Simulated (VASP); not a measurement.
HfNi:

```
Hf Ni
1.0
     1.60093   -4.91694    0.00000
     1.60093    4.91694    0.00000
     0.00000    0.00000    4.03489
Hf Ni
2 2
Direct
  0.86101 0.13899 0.75000
  0.13899 0.86101 0.25000
  0.58425 0.41575 0.75000
  0.41575 0.58425 0.25000
```

The cell comes from a database or a generator and needn't be the stable form of this composition.

* Program: VASP 6.6.1
* Task: relaxation of cell and atoms
* Functional: PBE
* Potentials or basis: VASP PAW PBE potentials, release 64 (Hf_pv, Ni)
* Cutoff: 600 eV
* k mesh: 6 × 6 × 4
* Occupations: gaussian, width 0.1 eV
* Spin: no spin polarisation

At the start: pressure 3.6 GPa; volume 15.88 Å³/atom.

Question: How do energy, volume and symmetry change on relaxing?

Answer: Over 8 steps the energy falls by 5.8 meV/atom and the volume is 16.24 Å³/atom (+2.3 %); space group Cmcm (No. 63, to 0.05 Å).

Step by step:
```tsv
step	energy change (eV)	largest force (eV/Å)	pressure (GPa)	volume (Å³)
1	0.0000	0.1616	3.61	63.52
2	0.0023	0.0554	-4.05	66.87
3	-0.0202	0.0466	-0.21	65.14
4	-0.0202	0.0498	-0.28	65.11
5	-0.0152	0.1036	1.72	64.31
6	-0.0202	0.0519	-0.06	65.07
7	-0.0223	0.0320	0.01	65.03
8	-0.0234	0.0094	0.17	64.98
```

Final structure:
```
CELL_PARAMETERS angstrom
1.62815 -4.89388 0.00000
1.62815 4.89388 0.00000
0.00000 0.00000 4.07736
ATOMIC_POSITIONS crystal
Hf 0.86004 0.13996 0.75000
Hf 0.13996 0.86004 0.25000
Ni 0.58390 0.41610 0.75000
Ni 0.41610 0.58390 0.25000
```

Caveat: the k mesh is coarse (spacing up to 0.39 Å⁻¹), so the values aren't converged.

Run time: the PBE cell relaxation behind this (4 atoms in its input) took 5.5 min on one MPI rank of Intel Xeon 6975P-C (Granite Rapids). The command was `mpirun -np 1 vasp_std > vasp.out`. The host was shared, so the time is rough.
